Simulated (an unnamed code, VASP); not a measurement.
# Cross-check of Si23GeO48 (Ge_Si) between VASP and the unnamed code

One calculation is typed for both programs; each brings its own data sets. How far apart do they land? The cell is taken from a series of runs on this material, whose earlier steps may have relaxed, scaled, displaced or heated it; both programs get it as it stands.

Program: the unnamed code. Level of theory: plane waves, with VASP 6.6.1 beside it; r2SCAN. Results are calculated unless marked as measured.

### Step 1. Set-up

The cell holds 72 atoms: 23 Si, 48 O and 1 Ge. Its edges and angles: a = 9.842 Å, b = 9.842 Å, c = 10.833 Å, α = 90.0°, β = 90.0°, γ = 120.0°. It derives from SiO2 (SiO2 (P3_121)). Nearest the centre at fractional (0.266, 0.266, 0.500): Ge72 at 0.25 Å, O31 at 1.66 Å, O29 at 1.67 Å, O24 at 1.95 Å, O33 at 1.95 Å, Si11 at 3.04 Å, Si13 at 3.05 Å, Si2 at 3.16 Å.

As a file:

```xyz
72
Lattice="9.8422 0.0000 0.0000 -4.9211 8.5236 0.0000 0.0000 0.0000 10.8331" Properties=species:S:1:pos:R:3 pbc="T T T"
Si    1.3131    2.2640   10.8330
Si   -1.1502    2.0656    3.4418
Si    2.3391    0.0062    1.8085
Si   -1.1548    2.0225    9.0236
Si    2.3712    0.0289    7.3903
Si   -1.1436    6.5514   10.8020
Si    6.2181    6.2690    3.6127
Si   -0.2206    4.2583    1.7911
Si   -1.1997    6.5744    5.4760
Si    6.2237    6.2227    9.0312
Si   -0.1573    4.2631    7.1764
Si    6.2545    2.2799    0.0294
Si    3.7826    1.9896    3.6555
Si    2.2884    8.4975    1.8014
Si    6.3043    2.2421    5.3566
Si    3.8063    1.9316    9.0416
Si    2.3304    8.5128    7.2196
Si    3.7483    6.4814   10.8328
Si    1.2293    6.2517    3.6390
Si    4.7605    4.2458    1.8291
Si    3.7395    6.4645    5.4165
Si    1.3062    6.2393    9.0027
Si    4.8084    4.1830    7.1938
O     0.4183    2.0623    3.6961
O     0.7907    3.6302    0.6877
O    -1.3440    3.1958    2.2785
O     1.4036    1.1174    1.1256
O     3.2784    0.6065    2.9710
O     2.8721    2.4547    4.8747
O     0.2749    1.7683    9.7077
O     0.7015    3.7062    5.9583
O    -1.1038    3.1353    7.8604
O     1.5806    1.3834    7.1348
O     3.4457    0.4279    8.5544
O     2.7574    2.4948   10.1449
O    -2.1920    6.0453    4.3098
O    -1.6500    7.9271    0.6296
O    -3.5169    7.3702    2.4360
O    -1.0753    5.4483    1.1294
O     0.6534    4.8964    2.9935
O     0.2494    6.8143    4.7979
O    -2.1569    6.0050    9.6709
O    -1.7411    7.9623    6.1008
O    -3.5329    7.3663    7.9051
O    -1.1148    5.4721    6.6527
O     0.7797    4.8617    8.3695
O     0.3178    6.7717   10.1632
O     5.3087    1.7649    4.1784
O     5.7145    3.6561    0.6675
O     3.8314    3.1009    2.4629
O     6.2893    1.1300    1.1615
O     8.1583    0.6207    2.9261
O     7.7773    2.4679    4.7328
O     5.2642    1.7860    9.7032
O     5.7861    3.6162    6.0351
O     3.9219    3.0064    7.8380
O     6.3421    1.1174    6.5219
O     8.1500    0.6327    8.3975
O     7.6987    2.5294   10.2013
O     2.6881    5.9961    4.2833
O     3.2058    7.8622    0.6272
O     1.3551    7.3617    2.4626
O     3.8096    5.3785    1.1787
O     5.7005    4.8812    2.9784
O     5.1678    6.7541    4.7335
O     2.7622    5.9828    9.6541
O     3.2775    7.8466    6.0998
O     1.3871    7.3701    7.8524
O     3.8584    5.3193    6.5495
O     5.7061    4.8460    8.3714
O     5.2155    6.7011   10.2052
Ge    1.1891    2.0458    5.4150
```

### Step 2. VASP: single point, r2SCAN

With cell and atoms fixed, the geometry can't cause a difference; cores, projectors, grids and the points listed under the comparison can.

Lines of VASP's logs that name or quote its potential files are left out.

The input, INCAR:

```
SYSTEM = Si23GeO48
PREC = Accurate
ENCUT = 580
EDIFF = 1E-06
NELM = 120
ISMEAR = -1
SIGMA = 0.01
LREAL = Auto
ALGO = Normal
METAGGA = R2SCAN
LASPH = .TRUE.
NBANDS = 248
LORBIT = 11
LWAVE = .FALSE.
LCHARG = .FALSE.
ISIF = 2
ISYM = 0
GGA_COMPAT = .FALSE.
EFERMI = MIDGAP
LMIXTAU = .TRUE.
KPAR = 4
```

The input, POSCAR:

```
Si23GeO48
1.0
    9.8422041343      0.0000000000      0.0000000000
   -4.9211020672      8.5235988096      0.0000000000
    0.0000000000      0.0000000000     10.8330695259
Si O Ge
23 48 1
Direct
    0.2662219690      0.2656179093      0.9999922680
    0.0043064017      0.2423397517      0.3177151930
    0.2380240034      0.0007254644      0.1669410400
    0.0013091326      0.2372808879      0.8329644907
    0.2426206686      0.0033928611      0.6821997654
    0.2681191606      0.7686210324      0.9971345535
    0.9995270831      0.7354870077      0.3334839567
    0.2273797399      0.4995920915      0.1653381475
    0.2637640515      0.7713139707      0.5054874112
    0.9973759872      0.7300508791      0.8336708132
    0.2340902645      0.5001510807      0.6624485932
    0.7692217901      0.2674796480      0.0027159815
    0.5010363577      0.2334173491      0.3374355290
    0.7309737173      0.9969338214      0.1662869005
    0.7720603922      0.2630437376      0.4944698967
    0.5000403695      0.2266213868      0.8346314272
    0.7361406137      0.9987289345      0.6664428030
    0.7610422214      0.7604035700      0.9999753065
    0.4916268346      0.7334619593      0.3359185674
    0.7327460015      0.4981188349      0.1688399797
    0.7591589865      0.7584191887      0.5000006462
    0.4987121957      0.7320004541      0.8310356780
    0.7339282426      0.4907609105      0.6640556941
    0.1634800869      0.2419516403      0.3411833022
    0.2932900593      0.4259045149      0.0634840946
    0.0509090092      0.3749344662      0.2103278548
    0.2081576275      0.1310943045      0.1039027228
    0.3686735339      0.0711538689      0.2742567013
    0.4358042944      0.2879836229      0.4499795468
    0.1316563955      0.2074596310      0.8961131789
    0.2886882925      0.4348206020      0.5500122581
    0.0717659535      0.3678397066      0.7255945090
    0.2417398601      0.1622967333      0.6586099618
    0.3751909832      0.0502032202      0.7896565091
    0.4265046911      0.2926905102      0.9364786516
    0.1319102332      0.7092447192      0.3978405211
    0.2973692114      0.9300205363      0.0581172522
    0.0750148196      0.8646860575      0.2248678452
    0.2103414598      0.6392002775      0.1042585278
    0.3536181559      0.5744561784      0.2763302164
    0.4250725037      0.7994585329      0.4428944093
    0.1331084321      0.7045147705      0.8927215720
    0.2901684701      0.9341430611      0.5631674793
    0.0731625441      0.8642293146      0.7297207781
    0.2077302622      0.6419912998      0.6141075887
    0.3644104894      0.5703779584      0.7725866582
    0.4295244629      0.7944615003      0.9381637024
    0.6429103195      0.2070596897      0.3857059735
    0.7950843671      0.4289367873      0.0616162004
    0.5711793921      0.3637990298      0.2273498044
    0.7053049046      0.1325758501      0.1072134196
    0.8653206597      0.0728252181      0.2701038697
    0.9349668805      0.2895334109      0.4368878006
    0.6396285728      0.2095338243      0.8957017697
    0.8000154292      0.4242626843      0.5571028348
    0.5748336638      0.3527110221      0.7235232763
    0.7099227810      0.1310978291      0.6020328746
    0.8651763543      0.0742235044      0.7751690966
    0.9305884176      0.2967481134      0.9416848794
    0.6248546062      0.7034661420      0.3953929872
    0.7869182817      0.9224070427      0.0579012382
    0.5695244386      0.8636861788      0.2273202617
    0.7025707145      0.6310070210      0.1088103077
    0.8655210045      0.5726722603      0.2749386533
    0.9212625351      0.7923950280      0.4369454219
    0.6316062919      0.7019059869      0.8911704265
    0.7932957375      0.9205751992      0.5630716619
    0.5732666201      0.8646712721      0.7248589672
    0.7040564701      0.6240679874      0.6045854314
    0.8640336425      0.5685425810      0.7727593061
    0.9230051461      0.7861789718      0.9420453434
    0.2408231210      0.2400140364      0.4998539526
```

The input, KPOINTS:

```
Points of the shifted mesh
8
Reciprocal
 0.2500000000  0.2500000000  0.2500000000 1
 0.2500000000  0.2500000000  0.7500000000 1
 0.2500000000  0.7500000000  0.2500000000 1
 0.2500000000  0.7500000000  0.7500000000 1
 0.7500000000  0.2500000000  0.2500000000 1
 0.7500000000  0.2500000000  0.7500000000 1
 0.7500000000  0.7500000000  0.2500000000 1
 0.7500000000  0.7500000000  0.7500000000 1
```

PAW data sets: Si, O and Ge_d (PBE family, release 64).

Run with:

```console
$ mpirun -np 8 vasp_std
```

Numbers of over 12 decimals in the logs are rounded to 6 here.

What it wrote:

```text
[banner, memory and clock lines left out]
running    8 mpi-ranks, on    1 nodes
[...]
|                                                                             |
|           W    W    AA    RRRRR   N    N  II  N    N   GGGG   !!!           |
|           W    W   A  A   R    R  NN   N  II  NN   N  G    G  !!!           |
|           W    W  A    A  R    R  N N  N  II  N N  N  G       !!!           |
|           W WW W  AAAAAA  RRRRR   N  N N  II  N  N N  G  GGG   !            |
|           WW  WW  A    A  R   R   N   NN  II  N   NN  G    G                |
|           W    W  A    A  R    R  N    N  II  N    N   GGGG   !!!           |
|                                                                             |
|     For optimal performance we recommend to set                             |
|       NCORE = 2 up to number-of-cores-per-socket                            |
|     NCORE specifies how many cores store one orbital (NPAR=cpu/NCORE).      |
|     This setting can greatly improve the performance of VASP for DFT.       |
[...]
|               ----> ADVICE to this user running VASP <----                  |
|                                                                             |
|     You enforced a specific xc type in the INCAR file but a different       |
|     [... a line on the potential file left out ...]
|     I HOPE YOU KNOW WHAT YOU ARE DOING!                                     |
|                                                                             |

 LDA part: xc-table for (None), standard interpolation
 POSCAR, INCAR and KPOINTS ok, starting setup
[...]
entering main loop
       N       E                     dE             d eps       ncg     rms          rms(c)
DAV:   1     0.387217066897E+04    0.38722E+04   -0.20240E+05  4176   0.186E+03
DAV:   2    -0.362397044661E+03   -0.42346E+04   -0.39849E+04  4720   0.468E+02
DAV:   3    -0.882081942211E+03   -0.51968E+03   -0.51226E+03  4384   0.176E+02
DAV:   4    -0.905111006065E+03   -0.23029E+02   -0.22847E+02  4856   0.420E+01
[...]
DAV:  22    -0.714460059343E+03   -0.47931E-04   -0.17626E-05  4416   0.136E-02    0.171E-03
DAV:  23    -0.714460062984E+03   -0.36415E-05   -0.12235E-06  3200   0.357E-03    0.109E-03
DAV:  24    -0.714460062116E+03    0.86824E-06   -0.72073E-07  2776   0.288E-03
   1 F= -.71446006E+03 E0= -.71446006E+03  d E =0.000000E+00
```

OUTCAR, selected parts (step 2):

```text
 POSITION                                       TOTAL-FORCE (eV/Angst)
 -----------------------------------------------------------------------------------
      1.31308      2.26402     10.83299         0.073389      0.123604      0.000262
     -1.15019      2.06561      3.44183        -2.687689     -0.130750     -0.727231
      2.33911      0.00618      1.80848         0.090736     -0.353692     -0.481627
     -1.15480      2.02249      9.02356        -0.350641     -0.097983      0.481535
      2.37123      0.02892      7.39032         1.239627     -2.391249      0.732236
     -1.14358      6.55142     10.80203         0.054184     -0.009700     -0.008741
      6.21814      6.26900      3.61265         0.030373     -0.318495     -0.310509
     -0.22063      4.25832      1.79112         0.075027      0.735784     -0.604479
     -1.19970      6.57437      5.47598         0.168514     -0.265302     -0.351754
      6.22372      6.22266      9.03121        -0.094947     -0.350945      0.470348
     -0.15733      4.26309      7.17635        -0.826356      0.725345      1.326376
      6.25454      2.27989      0.02942        -0.037845      0.042168      0.010294
      3.78263      1.98956      3.65546         1.046924     -0.351336     -1.327687
      2.28838      8.49746      1.80140        -0.253660     -0.257972     -0.470366
[...]
-----------------------------------------------------------------------------------
    total drift:                                0.012332     -0.000468      0.006042

  FREE ENERGIE OF THE ION-ELECTRON SYSTEM (eV)
  ---------------------------------------------------
  free  energy   TOTEN  =      -714.4600621162 eV

  energy  without entropy=     -714.4600621162  energy(sigma->0) =     -714.46006212

[... 2 further parts left out ...]
[key lines of the parts left out:]
E-fermi :   2.1423
```

The run ends at a pressure of -0.22 GPa, with forces up to 4.0 eV/Å.

### Step 3. The unnamed code: single point, r2SCAN

The unnamed code runs on its PAW soft_1 files.

The same cell, functional, mesh and smearing now go to the unnamed code.

The input, input.yaml:

```yaml
crystal:
  checkpoint: "../qm1_M1.relax.run"
  host: checkpoint
basis:
  ecutwfc: 500
  xc_grid: 2
hamiltonian:
  xc: r2scan
  pseudopotentials: { kind: paw, paw: { folder: soft_1 } }
kpoints:
  mp_grid: { grid: [2, 2, 2], shift: [0.5, 0.5, 0.5] }
scf:
  occupations: { method: fermi_dirac, width: 0.01 }
  max_iter: 100
output:
  forces: true
  eigenvalues: true
  charged_corrections: { defect_position: [0.265514, 0.265514, 0.5] }
checkpoint:
  read: "../qm1_M1.relax.run"
  write: "../qm1_M1.point_neutral.run"
  compress: false
  write_wavefunctions: false
  write_every: 100000
```

Run with:

```console
$ dft run input.yaml --threads 8 --pin off --max-ram 22609MiB --backend cpu --events-out ev --progress --plain --runs-dir out
```

What it wrote:

```text
Warning: checkpoint.read: spin treatment differs: saved collinear, current unpolarized; the saved charge density seeds this run and the saved magnetisation is not carried: this deck is unpolarised; the saved density holds an absolute magnetisation of 1.1e0 μB; saved orbitals and DFT+U occupations are not carried; the saved kinetic-energy density and PAW projector densities are carried summed over spin
checkpoint.read: the saved state was converged at a total charge of -1 e, and this run's is 0 e: a saved density that it takes is scaled to its electron count
crystal.checkpoint: the structure is that of <dir>, a `relax` run, at its step 13: its result, under r2scan at a charge of -1 e; 72 atoms read, 0 with a starting moment; this deck's charge is 0 e; crystal.structure_sha256 for this input is
Engine: dft, aarch64-unknown-linux-gnu
Pseudopotentials: kind: paw
Pseudopotential: Si, paw, valence charge 4, recommended cutoff 500 eV (meta_gga), soft_1/Si.paw
Pseudopotential: O, paw, valence charge 6, recommended cutoff 500 eV (meta_gga), soft_1/O.paw
Pseudopotential: Ge, paw, valence charge 14, recommended cutoff 500 eV (meta_gga), soft_1/Ge.paw
Functional definition: r2SCAN
  parameter k0 = 0.174
  parameter k1 = 0.065
  parameter a1 = 4.9479
  exchange = r2scan_x(k0 = k0, k1 = k1, a1 = a1)
  correlation = r2scan_c
Crystal: 72 atoms, lattice volume = 908.797 Å³
Basis set: ecut = 500 eV, 23025 PW (Γ), exchange–correlation on 144×144×160 points (8 copies of the dense FFT grid, shifted against one another)
Bands: 269, of which v1, the nominal top of the filled ones, is band 197 counted from 1 (196 counted from 0)
Symmetry: 1 space group operations
Space group: P1 (ITA 1), of the structure as read, at distance tolerance 9.7e-5 Å
k-points: 4 of 8 (time reversal used)
Non-local potential: Si, projectors of the file, l = 0: 2, l = 1: 2, l = 2: 1
Non-local potential: O, projectors of the file, l = 0: 2, l = 1: 2, l = 2: 1
Non-local potential: Ge, projectors of the file, l = 0: 2, l = 1: 2, l = 2: 3, l = 3: 1
PAW form: soft (Blöchl's): semilocal exchange-correlation on the pseudo side does not see the compensation charge
PAW frozen core: Si, regenerated for the run's functional (the file was generated under x = pbe(κ = 0.804, μ = 0.219515), c = pbe(β = 0.066725))
PAW frozen core: O, regenerated for the run's functional (the file was generated under x = pbe(κ = 0.804, μ = 0.219515), c = pbe(β = 0.066725))
PAW frozen core: Ge, regenerated for the run's functional (the file was generated under x = pbe(κ = 0.804, μ = 0.219515), c = pbe(β = 0.066725))
PAW one-centre angular grid: Si, 302 points (default); XC on 160 Gauss nodes
PAW one-centre angular grid: O, 302 points (default); XC on 160 Gauss nodes
PAW one-centre angular grid: Ge, 590 points (default); XC on 160 Gauss nodes
Initial density: read from a saved state, or passed on in memory by an earlier SCF of this step, an earlier step, the calling program or the single point that the run made first
Initial wavefunctions: pseudopotential atomic-orbital guess
Functional: x = r2scan, c = r2scan; τ floored in thin density (d = 2e-4 eV/Å³)
iter 1 solved again at ethr=6.40e-4 eV; its pass at ethr=3.10e-3 eV (dr2=2.52e0 eV) is discarded
SCF iter   1: F=—  HF=-46380.976839 eV  |F-HF|=—  |Δ(HF+E_count)|=         —  Δρ=1.16e-2  dr2=2.53e0  dr2_τ=3.60e-2  ethr=6.40e-4  ⟨swp⟩=5.0  Hψ=6458  notcnv=0
preconditioner: auto → Resta (q_TF=auto, 2.374 Å⁻¹)  ε∞=2.8  [insulator: Δε(μ)=4.401 eV  Ē_g=18.365 eV  σ=0.010 eV  W_gap=1.00  n_scr=212 (ndim 8)  ℏωp=24.4 eV  f_vac=0.110  D(μ)=0.00/eV (n_scr^D=0)  ε∞_Penn≈2.8]
SCF iter   2: F=—  HF=-46380.219717 eV  |F-HF|=—  |Δ(HF+E_count)|=   7.57e-1  Δρ=5.43e-3  dr2=6.01e-1  dr2_τ=1.38e-2  ethr=6.40e-4  ⟨swp⟩=6.8  Hψ=3434  notcnv=0  defer=5
SCF iter   3: F=—  HF=-46380.040096 eV  |F-HF|=—  |Δ(HF+E_count)|=   1.80e-1  Δρ=2.51e-3  dr2=7.97e-2  dr2_τ=6.32e-3  ethr=1.53e-4  ⟨swp⟩=3.0  Hψ=2088  notcnv=0  defer=258
SCF iter   4: F=—  HF=-46380.030049 eV  |F-HF|=—  |Δ(HF+E_count)|=   1.00e-2  Δρ=1.23e-3  dr2=1.26e-2  dr2_τ=1.15e-3  ethr=2.02e-5  ⟨swp⟩=4.0  Hψ=1689  notcnv=0  defer=94
automatic band count: iteration 4 solves 228 bands in place of 269: the levels show a gap, and the empty bands left out lie too high to hold charge; the band table lists the bands solved (type scf.n_extra_bands for more)
SCF iter   5: F=—  HF=-46380.031174 eV  |F-HF|=—  |Δ(HF+E_count)|=   1.12e-3  Δρ=6.29e-4  dr2=2.81e-3  dr2_τ=3.69e-4  ethr=3.20e-6  ⟨swp⟩=3.0  Hψ=1896  notcnv=0  defer=94
SCF iter   6: F=—  HF=-46380.031104 eV  |F-HF|=—  |Δ(HF+E_count)|=   6.97e-5  Δρ=1.31e-4  dr2=1.27e-4  dr2_τ=8.37e-6  ethr=7.14e-7  ⟨swp⟩=2.0  Hψ=1634  notcnv=0  defer=94
SCF iter   7: F=—  HF=-46380.031221 eV  |F-HF|=—  |Δ(HF+E_count)|=   1.17e-4  Δρ=4.07e-5  dr2=1.17e-5  dr2_τ=1.15e-6  ethr=3.22e-8  ⟨swp⟩=2.0  Hψ=1614  notcnv=0  defer=94
[...]
k-point 1: bands = [... 193 lower, 2.0998, 2.1222, 2.1600, 2.1701, 5.1025, 9.3758, 9.6160, 10.2556, ... 27 higher]
  k-point 2: bands = [... 193 lower, 2.0892, 2.1155, 2.1464, 2.1957, 5.0952, 9.1818, 9.4825, 10.2514, ... 27 higher]
  k-point 3: bands = [... 193 lower, 2.0703, 2.0995, 2.1478, 2.2122, 5.0938, 9.1410, 9.6020, 10.1906, ... 27 higher]
```

The job ended after 63 s (8 threads of Arm Neoverse V2, shared host; peak memory 5.7 GiB).

### Step 4. Side by side

Known differences besides the potentials themselves: VASP keeps PBE cores, the unnamed code makes them for the functional; the cutoff is 500 eV in the unnamed code and 580 eV in VASP (PREC = Accurate, projectors in real space). Total energies have different zeros and are not compared.

Both answers:

```
              quantity  unnamed  VASP  difference
gap on the k mesh (eV)   2.882  2.832      +0.050
```

Forces on 7 of the 72 atoms, those with the largest forces and the largest differences (eV/Å; atoms numbered as in POSCAR):

```
atom         unnamed x, y, z            VASP x, y, z
 Si2  -2.657, -0.114, -0.740  -2.688, -0.131, -0.727
 Si5    1.238, -2.354, 0.745    1.240, -2.391, 0.732
 O24    1.885, -1.162, 3.306    1.906, -1.164, 3.263
 O29   -1.744, -0.597, 0.921   -1.696, -0.585, 0.920
 O31   0.357, -1.793, -0.920   0.344, -1.744, -0.919
 O33   -1.926, 1.058, -3.317   -1.939, 1.077, -3.275
Ge72     1.969, 3.429, 0.013     1.946, 3.382, 0.013
```

The forces differ by 12 meV/Å r.m.s., which is 1.9 % of the r.m.s. force of 0.636 eV/Å (both taken over all components). A gap on the mesh is an upper bound, since the band edges may lie between its points.

### Step 5. What came out

| Property | Result |
| --- | --- |
| r.m.s. force difference (single point, r2SCAN) | 1.9 % of the r.m.s. force |
| difference in gap on the k mesh (single point, r2SCAN) | 0.050 eV |

**Reading.** The difference in gap on the k mesh is 0.050 eV (single point, r2SCAN), within the 0.08 eV picked in this series as the mark of a large difference. How closely two codes agree says nothing of how well the functional describes the real material.

[Lines on the potential files, build, host, timing and source positions are cut from VASP's logs without a mark.]

[Logs are printed without paths, hosts, clocks, repeated set-up lines and the standing remarks that a program may print on its own settings, such as how far it seeks lower states.]

[Hosts, paths, dates, database ids (printed as entryN), source tags and the programs' standing remarks are cut or masked in the printed files.]

[VASP runs that did not converge can be left out without a line of their own.]
